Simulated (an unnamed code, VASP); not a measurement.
# Cross-check of SnC2 between VASP and the unnamed code, part 2 of 2

One calculation is typed for both programs; each brings its own data sets and cutoff. How far apart do they land? The cell is invented: As first built, before any earlier steps moved the atoms (in the runner's words): it takes the CaC2 structure with some of its atoms replaced by other elements, volume scaled by an estimate. It may not be a known or stable phase. The cell is taken from a series of VASP runs on this material, whose earlier steps may have relaxed, scaled or displaced it; both programs get it as it stands.

VASP 6.6.1 and the unnamed code.

So far: The structure; VASP: band structure, PBE; the unnamed code: band structure, PBE; Differences; Further runs.

## 6. VASP: band structure, LDA

Level of this step: LDA; plane waves and PAW (Sn_d, C); invented cell (VASP).

A single point gives forces, pressure and levels at one fixed geometry, so differences don't come from the geometry; what else differs is listed under the comparison.

The input, INCAR:

```
SYSTEM = SnC2
PREC = Accurate
ENCUT = 520
EDIFF = 1E-06
NELM = 100
ISMEAR = 0
SIGMA = 0.02
LREAL = .FALSE.
ALGO = Normal
GGA = CA
LORBIT = 11
LWAVE = .FALSE.
LCHARG = .FALSE.
KPAR = 4
```

The input, POSCAR:

```
SnC2
1.0
    1.7380881437      1.0034856749      3.9172199619
   -1.7380881437      1.0034856749      3.9172199619
    0.0000000000     -2.0069713498      3.9172199619
Sn C
1 2
Direct
    0.0000000000      0.0000000000      0.0000000000
    0.5564020805      0.5564020805      0.5564020805
    0.4435979195      0.4435979195      0.4435979195
```

The input, KPOINTS:

```
Automatic mesh
0
Gamma
5 5 5
0 0 0
```

The input, KPOINTS_OPT:

```
Line mode
16
Line-mode
Reciprocal
  0.00000000   0.00000000   0.00000000 GAMMA
  0.50000000   0.00000000   0.00000000 L

  0.50000000   0.00000000   0.00000000 L
  0.50000000   0.21041638  -0.21041638 B1

  0.78958362   0.50000000   0.21041638 B
  0.50000000   0.50000000   0.50000000 Z

  0.50000000   0.50000000   0.50000000 Z
  0.00000000   0.00000000   0.00000000 GAMMA

  0.00000000   0.00000000   0.00000000 GAMMA
  0.35520819   0.00000000  -0.35520819 X

  0.64479181   0.35520819   0.00000000 Q
  0.50000000   0.50000000   0.00000000 F

  0.50000000   0.50000000   0.00000000 F
  0.64479181   0.64479181   0.21041638 P1

  0.64479181   0.64479181   0.21041638 P1
  0.50000000   0.50000000   0.50000000 Z

  0.50000000   0.00000000   0.00000000 L
  0.78958362   0.35520819   0.35520819 P
```

PAW data sets: Sn_d and C (PBE family, release 64).

The run is started by

```
mpirun -np 4 vasp_std
```

Numbers of over 12 decimals in the logs are rounded to 6 here.

The program printed:

```text
[banner, memory and clock lines left out]
running    4 mpi-ranks, on    1 nodes
[...]
|                                                                             |
|               ----> ADVICE to this user running VASP <----                  |
|                                                                             |
|     You enforced a specific xc type in the INCAR file but a different       |
|     [... a line on the potential file left out ...]
|     I HOPE YOU KNOW WHAT YOU ARE DOING!                                     |
|                                                                             |

 LDA part: xc-table for (Slater(with rela. corr.)+CA(PZ))
 , standard interpolation
 POSCAR, INCAR and KPOINTS ok, starting setup
[...]
entering main loop
       N       E                     dE             d eps       ncg     rms          rms(c)
DAV:   1     0.151663023697E+03    0.15166E+03   -0.11589E+04   570   0.203E+03
DAV:   2    -0.983311306308E+01   -0.16150E+03   -0.15927E+03   633   0.438E+02
[...]
DAV:  11    -0.217761537697E+02    0.10050E-05   -0.48870E-05   753   0.716E-02    0.184E-02
DAV:  12    -0.217761533320E+02    0.43767E-06   -0.69509E-06   654   0.496E-02
   1 F= -.21776153E+02 E0= -.21775938E+02  d E =-.429836E-03
 Start KPOINTS_OPT (optional k-point list driver)
k-point batch [1-19\144]
       N       E                     dE             ncg
DAV:   1     0.747245034923E+03   -0.73149E+04      584
DAV:   2    -0.216829068435E+04   -0.29155E+04      619
DAV:   3    -0.242850643460E+04   -0.26022E+03      682
DAV:   4    -0.243628750539E+04   -0.77811E+01      682
DAV:   5    -0.243655294281E+04   -0.26544E+00      848
DAV:   6    -0.243655726232E+04   -0.43195E-02      735
DAV:   7    -0.243655742045E+04   -0.15813E-03      879
DAV:   8    -0.243655742131E+04   -0.86029E-06      610
[...]
k-point batch [134-144\144]
       N       E                     dE             ncg
DAV:   1     0.571707049322E+04   -0.88206E+04      330
DAV:   2     0.407398904423E+04   -0.16431E+04      407
DAV:   3     0.396232055098E+04   -0.11167E+03      400
DAV:   4     0.395933274896E+04   -0.29878E+01      422
DAV:   5     0.395925075828E+04   -0.81991E-01      432
DAV:   6     0.395924755871E+04   -0.31996E-02      477
DAV:   7     0.395924753889E+04   -0.19818E-04      452
DAV:   8     0.395924753863E+04   -0.25984E-06      340
```

Parts of OUTCAR (step 6):

```text
  Total       -1.8485335     -1.8485336     -1.6193629      0.0000000     -0.0000000      0.0000000
  in kB      -72.2479827    -72.2479852    -63.2910908      0.0000000     -0.0000000      0.0000000
  external PRESSURE =     -69.2623529 kB  Pullay stress =       0.0000000 kB

 POSITION                                       TOTAL-FORCE (eV/Angst)
 -----------------------------------------------------------------------------------
      0.00000      0.00000      0.00000         0.000000      0.000000      0.000000
      0.00000      0.00000      6.53865         0.000000     -0.000000     -0.373759
      0.00000      0.00000      5.21301         0.000000     -0.000000      0.373759
 -----------------------------------------------------------------------------------
    total drift:                               -0.000000     -0.000000     -0.000000

  FREE ENERGIE OF THE ION-ELECTRON SYSTEM (eV)
  ---------------------------------------------------
  free  energy   TOTEN  =       -21.7761533320 eV

  energy  without entropy=      -21.7757234955  energy(sigma->0) =      -21.77593841

[... 2 parts as in an earlier step ...]

[... 1 further part left out ...]
[key lines of the parts left out:]
E-fermi :   6.7048
```

The PAW data sets were made with PBE, though LDA sets exist; this is a small mismatch. At this level the cell is under a tension of 6.9 GPa, so at these settings it is away from equilibrium.

## 7. The unnamed code: band structure, LDA

The same cell, functional (in two slightly different forms), mesh and smearing now go to the unnamed code, which takes its cutoff from its data sets.

The cell is taken from a series of VASP runs on this material, whose earlier steps may have relaxed, scaled or displaced it; both programs get it as it stands.

The input, input.yaml:

```yaml
crystal:
  lattice:
    - [1.7380881437, 1.0034856749, 3.9172199619]
    - [-1.7380881437, 1.0034856749, 3.9172199619]
    - [0.0, -2.0069713498, 3.9172199619]
  atoms:
    - { symbol: Sn, position: [0.0, 0.0, 0.0] }
    - { symbol: C, position: [0.5564020805, 0.5564020805, 0.5564020805] }
    - { symbol: C, position: [0.4435979195, 0.4435979195, 0.4435979195] }
hamiltonian:
  xc: lda
  pseudopotentials: { kind: paw }
kpoints:
  mp_grid: { grid: [5, 5, 5] }
  band_path:
    path:
      - [0.0, 0.0, 0.0]
      - [0.13333, 0.0, 0.0]
      - [0.3, 0.0, 0.0]
      - [0.46667, 0.0, 0.0]
      - [0.5, 0.04208, -0.04208]
      - [0.5, 0.11222, -0.11222]
      - [0.5, 0.18236, -0.18236]
      - [0.75097, 0.5, 0.24903]
      - [0.65444, 0.5, 0.34556]
      - [0.55792, 0.5, 0.44208]
      - [0.46667, 0.46667, 0.46667]
      - [0.3, 0.3, 0.3]
      - [0.13333, 0.13333, 0.13333]
      - [0.0, 0.0, 0.0]
      - [0.1184, 0.0, -0.1184]
      - [0.21312, 0.0, -0.21312]
      - [0.33153, 0.0, -0.33153]
      - [0.61583, 0.38417, 0.0]
      - [0.56757, 0.43243, 0.0]
      - [0.51931, 0.48069, 0.0]
      - [0.51931, 0.51931, 0.02806]
      - [0.56757, 0.56757, 0.09819]
      - [0.61583, 0.61583, 0.16833]
      - [0.63514, 0.63514, 0.22972]
      - [0.58688, 0.58688, 0.32625]
      - [0.53861, 0.53861, 0.42278]
      - [0.5, 0.0, 0.0]
      - [0.59653, 0.1184, 0.1184]
      - [0.69306, 0.23681, 0.23681]
      - [0.78958, 0.35521, 0.35521]
    npoints: 1
scf:
  occupations: { method: gaussian, width: 0.02 }
  n_extra_bands: 7
output:
  forces: true
  stress: true
  eigenvalues: true
  write_density: true
  write_potential: true
  elf: true
  volumetric_format: npy
```

The run is started by

```
dft run input.yaml --threads 2 --pin off --max-ram 4608MiB --backend cpu --events-out ev --progress --plain --runs-dir out
```

The program printed:

```text
[...]
Crystal: 3 atoms, lattice volume = 40.993 Å³
Basis set: ecut = 420 eV, 793 PW (Γ)
Bands: 18, of which v1, the nominal top of the filled ones, is band 11 counted from 1 (10 counted from 0)
Symmetry: 12 space group operations
[...]
k-points: 19 of 125
[...]
k-point 0: bands = [... 7 lower, 3.1106, 7.2371, 7.2371, 13.0537, 13.0537, 13.2701, 15.1351, 16.6303, ... 3 higher]
  k-point 1: bands = [... 7 lower, 3.7214, 6.1168, 7.2003, 10.8067, 11.4627, 12.7215, 15.4464, 17.9021, ... 3 higher]
  k-point 2: bands = [... 7 lower, 4.1835, 4.7796, 7.2362, 9.2309, 9.8275, 11.3196, 14.7076, 17.6931, ... 3 higher]
  k-point 18: bands = [... 7 lower, 5.4204, 6.8421, 7.0450, 9.4646, 11.9303, 13.8339, 15.2245, 15.5447, ... 3 higher]
[key lines of the parts left out:]
SCF converged after 6 iterations
Free energy (F): -6362.472265 eV
Fermi energy:    9.499228 eV
P = ⅓ Tr σ = -7.2106 GPa (-72.106 kbar)
```

Run time: 0.8 s. Hardware: 2 threads of Arm Neoverse V2, shared host; peak memory 0.28 GiB.

## 8. Differences

What differs besides the data sets and the points named for the pairs above, as far as they apply: the two LDA forms differ slightly; the unnamed code makes its cores anew for this functional, VASP keeps those of its PBE data sets; VASP's log shows a relativistic correction to its local exchange, the unnamed code's none. Total energies have different zeros and are not compared.

Compared:

```
                                        quantity  unnamed  VASP  difference
                                  pressure (GPa)   -7.21  -6.93       -0.28
pressure without the unnamed code's Pulay correction (GPa)   -7.58  -6.93       -0.66
```

Forces (eV/Å; atoms numbered as in POSCAR):

```
atom       unnamed x, y, z          VASP x, y, z
 Sn1   0.000, 0.000, 0.000   0.000, 0.000, 0.000
  C2  0.000, 0.000, -0.521  0.000, 0.000, -0.374
  C3   0.000, 0.000, 0.521   0.000, 0.000, 0.374
```

The forces differ by 70 meV/Å r.m.s., which is 39.5 % of the r.m.s. force of 0.18 eV/Å (both taken over all components). Levels from 3 eV below to 2 eV above the Fermi level differ by 10 meV r.m.s. and 25 meV at most; each VASP level is matched to the nearest of the unnamed code, which flatters the figure a little. The unnamed code's pressure holds a Pulay correction of 0.37 GPa; VASP's holds none.

## 9. What the set-up changes

Further runs change the set-up of one program: the unnamed code's method, potentials or start, or VASP's data sets, cutoff or form of LDA. The table gives the unnamed code less VASP for each quantity, since a change that brings one quantity closer may part another.

```
                                        run  r.m.s. force difference (meV/Å)  pressure (GPa)  pressure without the unnamed code's Pulay correction (GPa)
                                   as above                               70           -0.28                                             -0.66
                       cores kept as stored                               51           -0.16                                             -0.54
   unnamed's larger PAW set (cutoff 800 eV)                               65           -0.30                                             -0.35
norm-conserving potentials (cutoff 1116 eV)                               10            0.22                                              0.14
```

Wall times of the further runs, in the table's order: the unnamed code 0.76 s, the unnamed code 2.2 s and the unnamed code 1.8 s, on 2 threads of Arm Neoverse V2, shared host.

## 10. The unnamed code: band structure, r2SCAN

With cell and atoms fixed, the geometry can't cause a difference; cores, projectors, grids and the points listed under the comparison can.

The cell is taken from a series of VASP runs on this material, whose earlier steps may have relaxed, scaled or displaced it; both programs get it as it stands.

Edit input.yaml of step 7 so:

```diff
@@ -10,3 +10,3 @@
 hamiltonian:
-  xc: lda
+  xc: r2scan
   pseudopotentials: { kind: paw }
```

The program printed:

```text
[...]
Crystal: 3 atoms, lattice volume = 40.993 Å³
Basis set: ecut = 500 eV, 1029 PW (Γ), exchange–correlation on 144×144×144 points (64 copies of the dense FFT grid, shifted against one another)
Bands: 18, of which v1, the nominal top of the filled ones, is band 11 counted from 1 (10 counted from 0)
Symmetry: 12 space group operations
[...]
k-points: 19 of 125
[...]
k-point 0: bands = [... 7 lower, 2.6252, 7.3296, 7.3296, 13.4819, 13.4819, 13.8259, 15.8293, 17.4779, ... 3 higher]
  k-point 1: bands = [... 7 lower, 3.3150, 6.1621, 7.2934, 11.1750, 11.8480, 13.3614, 16.1744, 18.7382, ... 3 higher]
  k-point 2: bands = [... 7 lower, 4.0968, 4.5277, 7.3315, 9.5119, 10.1483, 11.9594, 15.4006, 18.4936, ... 3 higher]
  k-point 18: bands = [... 7 lower, 5.4829, 6.8470, 7.1333, 9.7421, 12.3504, 14.5044, 15.9650, 16.2792, ... 3 higher]
[key lines of the parts left out:]
SCF converged after 6 iterations
Free energy (F): -6539.066604 eV
Fermi energy:    9.763900 eV
P = ⅓ Tr σ = -3.3091 GPa (-33.091 kbar)
```

It took 2.3 s on 2 threads; peak memory 0.49 GiB.

## 11. VASP: band structure, r2SCAN

The same cell, functional, mesh and smearing now go to VASP, with its own data sets and cutoff.

Edit INCAR of step 6 so:

```diff
@@ -9,3 +9,4 @@
 ALGO = Normal
-GGA = CA
+METAGGA = R2SCAN
+LASPH = .TRUE.
 LORBIT = 11
```

POSCAR is that of step 6.

KPOINTS is that of step 6.

KPOINTS_OPT is that of step 6.

The run is started by

```
mpirun -np 4 vasp_std
```

The program printed:

```text
[banner, memory and clock lines left out]
running    4 mpi-ranks, on    1 nodes
[...]
[... a notice as in an earlier step ...]

 LDA part: xc-table for (None), standard interpolation
 POSCAR, INCAR and KPOINTS ok, starting setup
[...]
entering main loop
       N       E                     dE             d eps       ncg     rms          rms(c)
DAV:   1     0.131529877665E+03    0.13153E+03   -0.11867E+04   570   0.209E+03
DAV:   2    -0.338831254331E+02   -0.16541E+03   -0.16313E+03   640   0.449E+02
DAV:   3    -0.472412259912E+02   -0.13358E+02   -0.13275E+02   717   0.113E+02
DAV:   4    -0.475937753874E+02   -0.35255E+00   -0.35239E+00   682   0.197E+01
[...]
DAV:  11    -0.417221263896E+02   -0.35685E-04   -0.17397E-04   759   0.132E-01    0.264E-02
DAV:  12    -0.417221204451E+02    0.59445E-05   -0.71915E-05   710   0.142E-01    0.802E-03
DAV:  13    -0.417221206809E+02   -0.23582E-06   -0.23169E-06   538   0.159E-02
   1 F= -.41722121E+02 E0= -.41721893E+02  d E =-.454525E-03
 Start KPOINTS_OPT (optional k-point list driver)
k-point batch [1-19\144]
       N       E                     dE             ncg
DAV:   1     0.715656300127E+03   -0.73465E+04      577
DAV:   2    -0.233490992049E+04   -0.30506E+04      633
DAV:   3    -0.259861055703E+04   -0.26370E+03      696
DAV:   4    -0.260544693952E+04   -0.68364E+01      647
DAV:   5    -0.260566622481E+04   -0.21929E+00      855
DAV:   6    -0.260567138448E+04   -0.51597E-02      731
DAV:   7    -0.260567143985E+04   -0.55367E-04      876
DAV:   8    -0.260567144051E+04   -0.65719E-06      573
[...]
k-point batch [134-144\144]
       N       E                     dE             ncg
DAV:   1     0.568127903785E+04   -0.88564E+04      330
DAV:   2     0.397650431167E+04   -0.17048E+04      407
DAV:   3     0.386158885298E+04   -0.11492E+03      407
DAV:   4     0.385905127967E+04   -0.25376E+01      407
DAV:   5     0.385895498634E+04   -0.96293E-01      462
DAV:   6     0.385895154072E+04   -0.34456E-02      454
DAV:   7     0.385895151268E+04   -0.28038E-04      483
DAV:   8     0.385895151239E+04   -0.29084E-06      340
```

Hardware: 4 MPI ranks of AMD EPYC 9R14 (Zen 4), shared host.

OUTCAR, selected parts (step 11):

```text
  Total       -0.8701258     -0.8701259     -0.5932923      0.0000000      0.0000000      0.0000000
  in kB      -34.0079507    -34.0079519    -23.1882024      0.0000000      0.0000000      0.0000000
  external PRESSURE =     -30.4013683 kB  Pullay stress =       0.0000000 kB

 POSITION                                       TOTAL-FORCE (eV/Angst)
 -----------------------------------------------------------------------------------
      0.00000      0.00000      0.00000         0.000000     -0.000000     -0.000000
      0.00000      0.00000      6.53865         0.000000     -0.000000     -0.250825
      0.00000      0.00000      5.21301         0.000000      0.000000      0.250825
 -----------------------------------------------------------------------------------
    total drift:                               -0.000000     -0.000000     -0.000000

  FREE ENERGIE OF THE ION-ELECTRON SYSTEM (eV)
  ---------------------------------------------------
  free  energy   TOTEN  =       -41.7221206809 eV

  energy  without entropy=      -41.7216661558  energy(sigma->0) =      -41.72189342

[... 2 parts as in an earlier step ...]

[... 1 further part left out ...]
[key lines of the parts left out:]
E-fermi :   6.9459
```

At this level the cell is under a tension of 3.0 GPa, so at these settings it is away from equilibrium.

## 12. Side by side

What differs besides the data sets and the points named for the pairs above, as far as they apply: VASP keeps PBE cores, the unnamed code makes them for the functional; the cutoff is 500 eV in the unnamed code and 520 eV in VASP. Total energies have different zeros and are not compared.

Both answers:

```
      quantity  unnamed  VASP  difference
pressure (GPa)   -3.31  -3.04       -0.27
```

Forces (eV/Å; atoms numbered as in POSCAR):

```
atom       unnamed x, y, z          VASP x, y, z
 Sn1   0.000, 0.000, 0.000   0.000, 0.000, 0.000
  C2  0.000, 0.000, -0.362  0.000, 0.000, -0.251
  C3   0.000, 0.000, 0.362   0.000, 0.000, 0.251
```

The forces differ by 52 meV/Å r.m.s., which is 44.4 % of the r.m.s. force of 0.12 eV/Å (both taken over all components). Levels from 3 eV below to 2 eV above the Fermi level differ by 4 meV r.m.s. and 7 meV at most; each VASP level is matched to the nearest of the unnamed code, which flatters the figure a little.

## 13. Other set-ups

Further runs change the set-up of one program: the unnamed code's method, potentials or start, or VASP's data sets, cutoff or form of LDA. The table gives the unnamed code less VASP for each quantity, since a change that brings one quantity closer may part another.

```
                                        run  r.m.s. force difference (meV/Å)  pressure (GPa)
                                   as above                               52           -0.27
                       cores kept as stored                               63           -0.30
   unnamed's larger PAW set (cutoff 800 eV)                               57           -0.29
norm-conserving potentials (cutoff 1220 eV)                               53           -0.34
```

Wall times of the further runs, in the table's order: the unnamed code 2.1 s, the unnamed code 4.7 s and the unnamed code 7.8 s, on 2 threads of Arm Neoverse V2, shared host.

## 14. Results

```yaml
r_m_s_force_difference_band_structure_pbe: 45 meV/Å
r_m_s_force_difference_band_structure_lda: 70 meV/Å
r_m_s_force_difference_band_structure_r2scan: 52 meV/Å
```

**Reading.** The r.m.s. force difference is 70 meV/Å (band structure, LDA), beyond the 12 meV/Å picked in this series as the mark of a large difference. Band structure, PBE, the unnamed code's larger PAW set (cutoff 800 eV): the difference in pressure without the unnamed code's Pulay correction goes from -0.47 to -0.25 GPa. Band structure, PBE, norm-conserving potentials (cutoff 1116 eV): r.m.s. force difference goes from 45 to 58 meV/Å. Band structure, LDA, cores kept as stored: r.m.s. force difference goes from 70 to 51 meV/Å; the difference in pressure goes from -0.28 to -0.16 GPa. Band structure, LDA, the unnamed code's larger PAW set (cutoff 800 eV): the difference in pressure without the unnamed code's Pulay correction goes from -0.66 to -0.35 GPa. Band structure, LDA, norm-conserving potentials (cutoff 1116 eV): r.m.s. force difference goes from 70 to 10 meV/Å; the difference in pressure goes from -0.28 to 0.22 GPa; the difference in pressure without the unnamed code's Pulay correction goes from -0.66 to 0.14 GPa. 11 further runs of this series are not shown here. Such differences can come from data sets, numerical settings and the points named under the comparisons, not from the functional's error against experiment.

[Lines on the potential files, build, host, timing and source positions are cut from VASP's logs without a mark.]

[Logs are printed without paths, hosts, clocks, repeated set-up lines and the standing remarks that a program may print on its own settings, such as how far it seeks lower states.]

[Hosts, paths, dates, database ids (printed as entryN), source tags and the programs' standing remarks are cut or masked in the printed files.]

[VASP's PBE data sets in a run with another functional are called a small mismatch above; for pressures it isn't always small: they can move by 1 GPa and more.]
